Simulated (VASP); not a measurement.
A run of VASP 6.6.1:

INCAR

```
SYSTEM = Cr2GaC
PREC = Accurate
ENCUT = 520
EDIFF = 1E-7
ISMEAR = -1
SIGMA = 0.05
LREAL = .FALSE.
LASPH = .TRUE.
NELM = 150
ALGO = Normal
ISIF = 2
LWAVE = .FALSE.
LCHARG = .FALSE.
ISPIN = 2
MAGMOM = 0 0 3 3 3 3 0 0
LORBIT = 11
LMAXMIX = 4
GGA = PE
NBANDS = 55
```

The input KPOINTS:

```
regular mesh
0
G
  11 11 3
  0 0 0
```

File POSCAR:

```
Cr2GaC
1.0
    2.8434506017      0.0000000000      0.0000000000
   -1.4217253009      2.4625004555      0.0000000000
    0.0000000000      0.0000000000     12.4211296500
Ga Cr C
2 4 2
Direct
    0.6743050000      0.3510750000      0.2492260000
    0.3374590000      0.6492010000      0.7532180000
    0.3364450000      0.6552290000      0.4173850000
    0.6770180000      0.3356970000      0.9142510000
    0.6528220000      0.3139430000      0.5825850000
    0.3481450000      0.6677770000      0.0829060000
    0.0015140000      0.0093740000      0.0084100000
   -0.0192590000     -0.0053350000      0.5011970000
```

Potentials or basis: VASP PAW PBE potentials, release 64 (Ga_d, Cr_pv, C).

Launch:

```sh
$ cat potpaw_PBE.64/Ga_d/POTCAR potpaw_PBE.64/Cr_pv/POTCAR potpaw_PBE.64/C/POTCAR > POTCAR
$ mpirun -np 1 vasp_std > vasp.out
```

Hardware: 1 thread of Intel(R) Xeon(R) 6975P-C (Granite Rapids) (shared host).

Q: How long does it take, and how much memory?

A: Wall time 49 min on 1 thread of Intel(R) Xeon(R) 6975P-C (Granite Rapids), with other jobs on the host, peak memory 1.2 GiB. Counts: scf iterations 31, k points 182.
